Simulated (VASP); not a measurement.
# SrBe3 (Pm-3m) in VASP: single point with PBEsol

Aim: the single point of SrBe3 with PBEsol.

Everything below comes from runs of VASP 6.6.1. Logs are shortened: lines on timing, memory, paths and dates and some standing lists are left out, and cuts for length are marked.

## 1. The cell of the first run

The structure is cubic, space group Pm-3m (No. 221). Conventional cell: a = 4.625 Å, b = 4.625 Å, c = 4.625 Å, α = 90.00°, β = 90.00°, γ = 90.00°. Sr (site symmetry m-3m) has 12 Be at 3.27 Å within 4.3 Å. Be (site symmetry 4/mmm) has 4 Sr at 3.27 Å and 8 Be at 3.27 Å within 4.3 Å.

## 2. Single point, PBEsol (Ca replaced by Be, lengths x 0.801, strained)

File INCAR:

```
SYSTEM = SrBe3
ALGO = Normal ; EDIFF = 1E-7
ENCUT = 520 ; GGA = PS
ISIF = 2 ; ISMEAR = 0
LASPH = .True. ; LCHARG = .True.
LELF = .True. ; LREAL = .False.
LVHAR = .True. ; LWAVE = .False.
NBANDS = 16 ; NELM = 100
PREC = Accurate ; SIGMA = 0.1
```

File KPOINTS:

```
k-points
0
Gamma
  10 10 10
  0 0 0
```

File POSCAR:

```
SrBe3
1.0
    4.6246251090      0.0000000000      0.0000000000
    0.0000000000      4.6246251090      0.0000000000
    0.0000000000      0.0000000000      4.6246251090
Sr Be
1 3
Direct
    0.0000000000      0.0000000000      0.0000000000
    0.0000000000      0.5000000000      0.5000000000
    0.5000000000      0.0000000000      0.5000000000
    0.5000000000      0.5000000000      0.0000000000
```

Potentials or basis: VASP PAW PBE potentials, release 64 (Sr_sv, Be).

Started as:

```sh
$ cat potpaw_PBE.64/Sr_sv/POTCAR potpaw_PBE.64/Be/POTCAR > POTCAR
$ mpirun -np 1 vasp_std > vasp.out
```

OUTCAR:

```text
SYSTEM = SrBe3
   EDIFF = 1E-7
   ENCUT = 520
   GGA = PS
   ISIF = 2
   ISMEAR = 0
   LASPH = .True.
   LREAL = .False.
   NELM = 100
   PREC = Accurate

 ion  position               nearest neighbor table
   1  0.000  0.000  0.000-   2 3.27   3 3.27   4 3.27   2 3.27   3 3.27   2 3.27   4 3.27   2 3.27
                             3 3.27   4 3.27   3 3.27   4 3.27
   2  0.000  0.500  0.500-   1 3.27   1 3.27   1 3.27   1 3.27
   3  0.500  0.000  0.500-   1 3.27   1 3.27   1 3.27   1 3.27
   4  0.500  0.500  0.000-   1 3.27   1 3.27   1 3.27   1 3.27

  LATTYP: Found a simple cubic cell.
 ALAT       =     4.6246251090

  Lattice vectors:

 A1 = (   4.6246251090,   0.0000000000,   0.0000000000)
 A2 = (   0.0000000000,   4.6246251090,   0.0000000000)
 A3 = (   0.0000000000,   0.0000000000,   4.6246251090)

Analysis of symmetry for initial positions (statically):
=====================================================================
 Subroutine PRICEL returns:
 Original cell was already a primitive cell.

 Routine SETGRP: Setting up the symmetry group for a
 simple cubic supercell.

 Subroutine GETGRP returns: Found 48 space group operations
 (whereof 48 operations were pure point group operations)
 out of a pool of 48 trial point group operations.

The static configuration has the point symmetry O_h .

Analysis of symmetry for dynamics (positions and initial velocities):
=====================================================================
 Subroutine PRICEL returns:
 Original cell was already a primitive cell.

 Routine SETGRP: Setting up the symmetry group for a
 simple cubic supercell.

 Subroutine GETGRP returns: Found 48 space group operations
 (whereof 48 operations were pure point group operations)
 out of a pool of 48 trial point group operations.

The dynamic configuration has the point symmetry O_h .

 Subroutine INISYM returns: Found 48 space group operations
 (whereof 48 operations are pure point group operations),
 and found     1 'primitive' translations

----------------------------------------------------------------------------------------

                                     Primitive cell

  volume of cell :      98.9076

  direct lattice vectors                    reciprocal lattice vectors
     4.624625109  0.000000000  0.000000000     0.216233744  0.000000000  0.000000000
     0.000000000  4.624625109  0.000000000     0.000000000  0.216233744  0.000000000
     0.000000000  0.000000000  4.624625109     0.000000000  0.000000000  0.216233744

  length of vectors
     4.624625109  4.624625109  4.624625109     0.216233744  0.216233744  0.216233744

  position of ions in fractional coordinates (direct lattice)
     0.000000000  0.000000000  0.000000000
     0.000000000  0.500000000  0.500000000
     0.500000000  0.000000000  0.500000000
     0.500000000  0.500000000  0.000000000

  ion indices of the primitive-cell ions
   primitive index   ion index
                 1           1
                 2           2
                 3           3
                 4           4

----------------------------------------------------------------------------------------

 KPOINTS: k-points

Automatic generation of k-mesh.
 Grid dimensions read from file:
 generate k-points for:   10   10   10

 Generating k-lattice:

  Cartesian coordinates                     Fractional coordinates (reciprocal lattice)
     0.021623374  0.000000000  0.000000000     0.100000000  0.000000000  0.000000000
     0.000000000  0.021623374  0.000000000     0.000000000  0.100000000  0.000000000
     0.000000000  0.000000000  0.021623374     0.000000000  0.000000000  0.100000000

  Length of vectors
     0.021623374  0.021623374  0.021623374

  Shift w.r.t. Gamma in fractional coordinates (k-lattice)
     0.000000000  0.000000000  0.000000000

 Subroutine IBZKPT returns following result:
 ===========================================

 Found     56 irreducible k-points:

 Following reciprocal coordinates:
            Coordinates               Weight
  0.000000  0.000000  0.000000      1.000000
  0.100000  0.000000  0.000000      6.000000
  0.200000  0.000000  0.000000      6.000000
  0.300000  0.000000  0.000000      6.000000
  0.400000  0.000000  0.000000      6.000000
  0.500000  0.000000  0.000000      3.000000
[... 16 lines left out ...]
  0.200000  0.100000  0.100000     24.000000
  0.300000  0.100000  0.100000     24.000000
 [... further k-points ...]
   k-points           NKPTS =     56   k-points in BZ     NKDIM =     56   number of bands    NBANDS=     16
   number of dos      NEDOS =    301   number of ions     NIONS =      4
   total plane-waves  NPLWV =  46656
   dimension x,y,z NGX =    36 NGY =   36 NGZ =   36
   dimension x,y,z NGXF=    72 NGYF=   72 NGZF=   72
   ions per type =               1   3
   NGX,Y,Z   is equivalent  to a cutoff of  12.94, 12.94, 12.94 a.u.
   NGXF,Y,Z  is equivalent  to a cutoff of  25.88, 25.88, 25.88 a.u.
 SYSTEM =  SrBe3
   PREC   = accura    normal or accurate (medium, high low for compatibility)
   ISTART =      0    job   : 0-new  1-cont  2-samecut
   ICHARG =      2    charge: 1-file 2-atom 10-const
   ISPIN  =      1    spin polarized calculation?
   LNONCOLLINEAR =      F non collinear calculations
   LSORBIT =      F    spin-orbit coupling
   LASPH  =      T    aspherical Exc in radial PAW
   ENCUT  =  520.0 eV  38.22 Ry    6.18 a.u.   8.60  8.60  8.60*2*pi/ulx,y,z
   NELM   =    100;   NELMIN=  2; NELMDL= -5     # of ELM steps
   EDIFF  = 0.1E-06   stopping-criterion for ELM
   LREAL  =      F    real-space projection
   EDIFFG = 0.1E-05   stopping-criterion for IOM
   NSW    =      0    number of steps for IOM
   IBRION =     -1    ionic relax: 0-MD 1-quasi-New 2-CG
   NFREE  =      0    steps in history (QN), initial steepest desc. (CG)
   ISIF   =      2    stress and relaxation
   ISYM   =      2    0-nonsym 1-usesym 2-fastsym
   POTIM  = 0.5000    time-step for ionic-motion
   TEBEG  =    0.0;   TEEND  =   0.0 temperature during run
   PSTRESS=    0.0 pullay stress
   NELECT =      16.0000    total number of electrons
   NUPDOWN=      -1.0000    fix difference up-down
   EMIN   =  10.00;   EMAX   =-10.00  energy-range for DOS
   EFERMI =   0.00;   METHOD = LEGACY
   ISMEAR =     0;   SIGMA  =   0.10  broadening in eV -4-tet -1-fermi 0-gaus
   EFERMI_NEDOS =   21; number of points for ismear=-14 and -15
   IALGO  =     38    algorithm
   IMIX   =      4    mixing-type and parameters
     AMIX     =   0.40;   BMIX     =  1.00
     AMIX_MAG =   1.60;   BMIX_MAG =  1.00
  volume/ion in A,a.u.               =      24.73       166.87
  Fermi-wavevector in a.u.,A,eV,Ry     =   0.892014  1.685662 10.826004  0.795689
  Thomas-Fermi vector in A             =   2.013908
   LORBIT       =      0    0 simple, 1 ext, 2 COOP (PROOUT), +10 PAW based schemes
   GGA     = PS    functional components
   LHFCALC =     F    Hartree Fock is set to
   AEXX    =    0.0000 exact exchange contribution
   IVDW    =     0    specifies the selected vdW correction
   LEPSILON=     F    determine dielectric tensor
   LRPA    =     F    only Hartree local field effects (RPA)
 non-spin polarized calculation
 Gauss-broadening in eV      SIGMA  =   0.10
  energy-cutoff  :      520.00
  volume of cell :       98.91
 maximum number of plane-waves:      2685
 NGX is ok and might be reduce to    36
   NGX = 17   NGY = 17   NGZ = 17

 number of electron      16.0000000 magnetization

 Free energy of the ion-electron system (eV)
  ---------------------------------------------------
  ext. energy  EPLUGINS =         0.00000000
  ---------------------------------------------------
  free energy    TOTEN  =        -8.73885970 eV

  energy without entropy =       -8.72534024  energy(sigma->0) =       -8.73209997

 E-fermi :   1.3407     XC(G=0):  -8.1760

 val. band max:        1.3329063003   @ k =   0.4000   0.4000   0.4000
 cond. band min:       1.3552407529   @ k =   0.5000   0.5000   0.3000
 fundamental gap:      0.0223344526
 Fermi energy:         1.3407437090

 k-point     1 :       0.0000    0.0000    0.0000
  band No.  band energies     occupation
      1     -33.5073      2.00000
      2     -15.5647      2.00000
      3     -15.5647      2.00000
      4     -15.5647      2.00000
      5      -4.2110      2.00000
      6       0.9397      2.00000
[... 8 lines left out ...]
     15       5.6192      0.00000
     16       5.6192      0.00000

 k-point     2 :       0.1000    0.0000    0.0000
  band No.  band energies     occupation
      1     -33.5071      2.00000
      2     -15.5710      2.00000
      3     -15.5640      2.00000
      4     -15.5640      2.00000
      5      -4.1389      2.00000
      6       0.4251      2.00000
[... 8 lines left out ...]
     15       6.1226      0.00000
     16       6.3034      0.00000

 k-point     3 :       0.2000    0.0000    0.0000
  band No.  band energies     occupation
      1     -33.5067      2.00000
      2     -15.5876      2.00000
      3     -15.5621      2.00000
      4     -15.5621      2.00000
      5      -3.9258      2.00000
      6      -0.3473      2.00000
[... 8 lines left out ...]
     15       6.6545      0.00000
     16       7.0133      0.00000

 k-point     4 :       0.3000    0.0000    0.0000
  band No.  band energies     occupation
      1     -33.5061      2.00000
      2     -15.6079      2.00000
      3     -15.5599      2.00000
      4     -15.5599      2.00000
      5      -3.5808      2.00000
      6      -1.1290      2.00000
[... 8 lines left out ...]
     15       6.4584      0.00000
     16       6.8515      0.00000

 k-point     5 :       0.4000    0.0000    0.0000
  band No.  band energies     occupation
      1     -33.5056      2.00000
      2     -15.6242      2.00000
      3     -15.5581      2.00000
      4     -15.5581      2.00000
      5      -3.1178      2.00000
      6      -1.8640      2.00000
[... 8 lines left out ...]
     15       5.8773      0.00000
     16       6.5517      0.00000

 k-point     6 :       0.5000    0.0000    0.0000
  band No.  band energies     occupation
      1     -33.5055      2.00000
      2     -15.6304      2.00000
      3     -15.5574      2.00000
      4     -15.5574      2.00000
      5      -2.6326      2.00000
      6      -2.4411      2.00000
[... 8 lines left out ...]
     15       5.9082      0.00000
     16       6.4403      0.00000

 k-point     7 :       0.1000    0.1000    0.0000
  band No.  band energies     occupation
      1     -33.5070      2.00000
      2     -15.5705      2.00000
      3     -15.5701      2.00000
      4     -15.5633      2.00000
      5      -4.0673      2.00000
      6       0.3699      2.00000
[... 8 lines left out ...]
     15       6.1598      0.00000
     16       6.4425      0.00000

 k-point     8 :       0.2000    0.1000    0.0000
  band No.  band energies     occupation
      1     -33.5065      2.00000
      2     -15.5868      2.00000
      3     -15.5684      2.00000
      4     -15.5615      2.00000
      5      -3.8560      2.00000
      6      -0.3019      2.00000
[... 8 lines left out ...]
     15       6.5129      0.00000
     16       6.8410      0.00000

 k-point     9 :       0.3000    0.1000    0.0000
  band No.  band energies     occupation
      1     -33.5059      2.00000
      2     -15.6071      2.00000
      3     -15.5662      2.00000
      4     -15.5592      2.00000
      5      -3.5142      2.00000
      6      -1.0761      2.00000
[... 8 lines left out ...]
     15       6.1626      0.00000
     16       6.6281      0.00000
[... 172 lines left out ...]
 k-point    19 :       0.4000    0.4000    0.0000
  band No.  band energies     occupation
      1     -33.5040      2.00000
      2     -15.6167      2.00000
      3     -15.6164      2.00000
      4     -15.5518      2.00000
      5      -2.2540      2.00000
      6      -1.0782      2.00000
[... 8 lines left out ...]
     15       5.8698      0.00000
     16       6.7369      0.00000

 k-point    20 :       0.5000    0.4000    0.0000
  band No.  band energies     occupation
      1     -33.5038      2.00000
      2     -15.6226      2.00000
      3     -15.6157      2.00000
      4     -15.5511      2.00000
      5      -2.0180      2.00000
      6      -1.3135      2.00000
[... 8 lines left out ...]
     15       5.9577      0.00000
     16       6.6016      0.00000

 k-point    21 :       0.5000    0.5000    0.0000
  band No.  band energies     occupation
      1     -33.5036      2.00000
      2     -15.6218      2.00000
      3     -15.6218      2.00000
      4     -15.5505      2.00000
      5      -1.8676      2.00000
      6      -0.9522      2.00000
[... 8 lines left out ...]
     15       6.0317      0.00000
     16       6.1629      0.00000

 k-point    22 :       0.1000    0.1000    0.1000
  band No.  band energies     occupation
      1     -33.5068      2.00000
      2     -15.5700      2.00000
      3     -15.5694      2.00000
      4     -15.5694      2.00000
      5      -3.9963      2.00000
      6       0.4087      2.00000
[... 8 lines left out ...]
     15       6.3814      0.00000
     16       6.3814      0.00000

 k-point    23 :       0.2000    0.1000    0.1000
  band No.  band energies     occupation
      1     -33.5063      2.00000
      2     -15.5861      2.00000
      3     -15.5679      2.00000
      4     -15.5676      2.00000
      5      -3.7868      2.00000
      6      -0.2581      2.00000
[... 8 lines left out ...]
     15       6.2122      0.00000
     16       6.7531      0.00000

 k-point    24 :       0.3000    0.1000    0.1000
  band No.  band energies     occupation
      1     -33.5058      2.00000
      2     -15.6063      2.00000
      3     -15.5656      2.00000
      4     -15.5653      2.00000
      5      -3.4482      2.00000
      6      -1.0233      2.00000
[... 8 lines left out ...]
     15       6.1801      0.00000
     16       6.9308      0.00000

 [... further k-points ...]
[... 5 lines left out ...]
  --------------------------------------------------------------------------------------
  -------------------------------------------------------------------------------------
  Total       -4.7589208     -4.7589208     -4.7589208      0.0000000     -0.0000000      0.0000000
  in kB      -77.0884764    -77.0884764    -77.0884764      0.0000000     -0.0000000      0.0000000
  external PRESSURE =     -77.0884764 kB  Pullay stress =       0.0000000 kB

 VOLUME and BASIS-vectors are now :
 -----------------------------------------------------------------------------
  energy-cutoff  :      520.00
  volume of cell :       98.91
      direct lattice vectors                 reciprocal lattice vectors
     4.624625109  0.000000000  0.000000000     0.216233744  0.000000000  0.000000000
     0.000000000  4.624625109  0.000000000     0.000000000  0.216233744  0.000000000
     0.000000000  0.000000000  4.624625109     0.000000000  0.000000000  0.216233744

 POSITION                                       TOTAL-FORCE (eV/Angst)
 -----------------------------------------------------------------------------------
      0.00000      0.00000      0.00000         0.000000      0.000000      0.000000
      0.00000      2.31231      2.31231         0.000000      0.000000      0.000000
      2.31231      0.00000      2.31231         0.000000      0.000000      0.000000
      2.31231      2.31231      0.00000         0.000000      0.000000      0.000000
 -----------------------------------------------------------------------------------
    total drift:                                0.000000     -0.000000     -0.000000

  FREE ENERGIE OF THE ION-ELECTRON SYSTEM (eV)
  ---------------------------------------------------
  free  energy   TOTEN  =        -8.7388596979 eV

  energy  without entropy=       -8.7253402368  energy(sigma->0) =       -8.73209997
```

Wall time 36 s (1 thread of Intel Xeon 6975P-C (Granite Rapids), shared host); peak memory 0.25 GiB.

What came out:

* Free energy: -8.7389 eV
* Pressure: -7.7 GPa
* Band gap on the k mesh: zero (bands 8 and 9 overlap by 1.04 eV)

Levels at points of the mesh, in eV from the Fermi level:
| k point | band 5 | band 6 | band 7 | band 8 | band 9 | band 10 | band 11 | band 12 |
| --- | --- | --- | --- | --- | --- | --- | --- | --- |
| (0.00, 0.00, 0.00) | -5.55 | -0.40 | -0.40 | 0.23 | 0.23 | 0.23 | 3.93 | 3.93 |
| (0.50, 0.00, 0.00) | -3.97 | -3.78 | 0.26 | 0.26 | 0.53 | 1.36 | 2.34 | 2.34 |
| (0.50, 0.50, 0.00) | -3.21 | -2.29 | -2.29 | -1.73 | 1.20 | 1.20 | 2.71 | 2.86 |
| (0.50, 0.50, 0.50) | -1.94 | -1.94 | -1.94 | -1.35 | -0.46 | -0.46 | -0.46 | 3.83 |

Caveat: the cell differs from its parent crystal (Ca replaced by Be, lengths x 0.801, strained); the cell stands under tension; the PAW data sets were made with another functional, which shifts forces and pressure a little.

The gap in the log of VASP goes by the Fermi energy; the results here count the filled bands.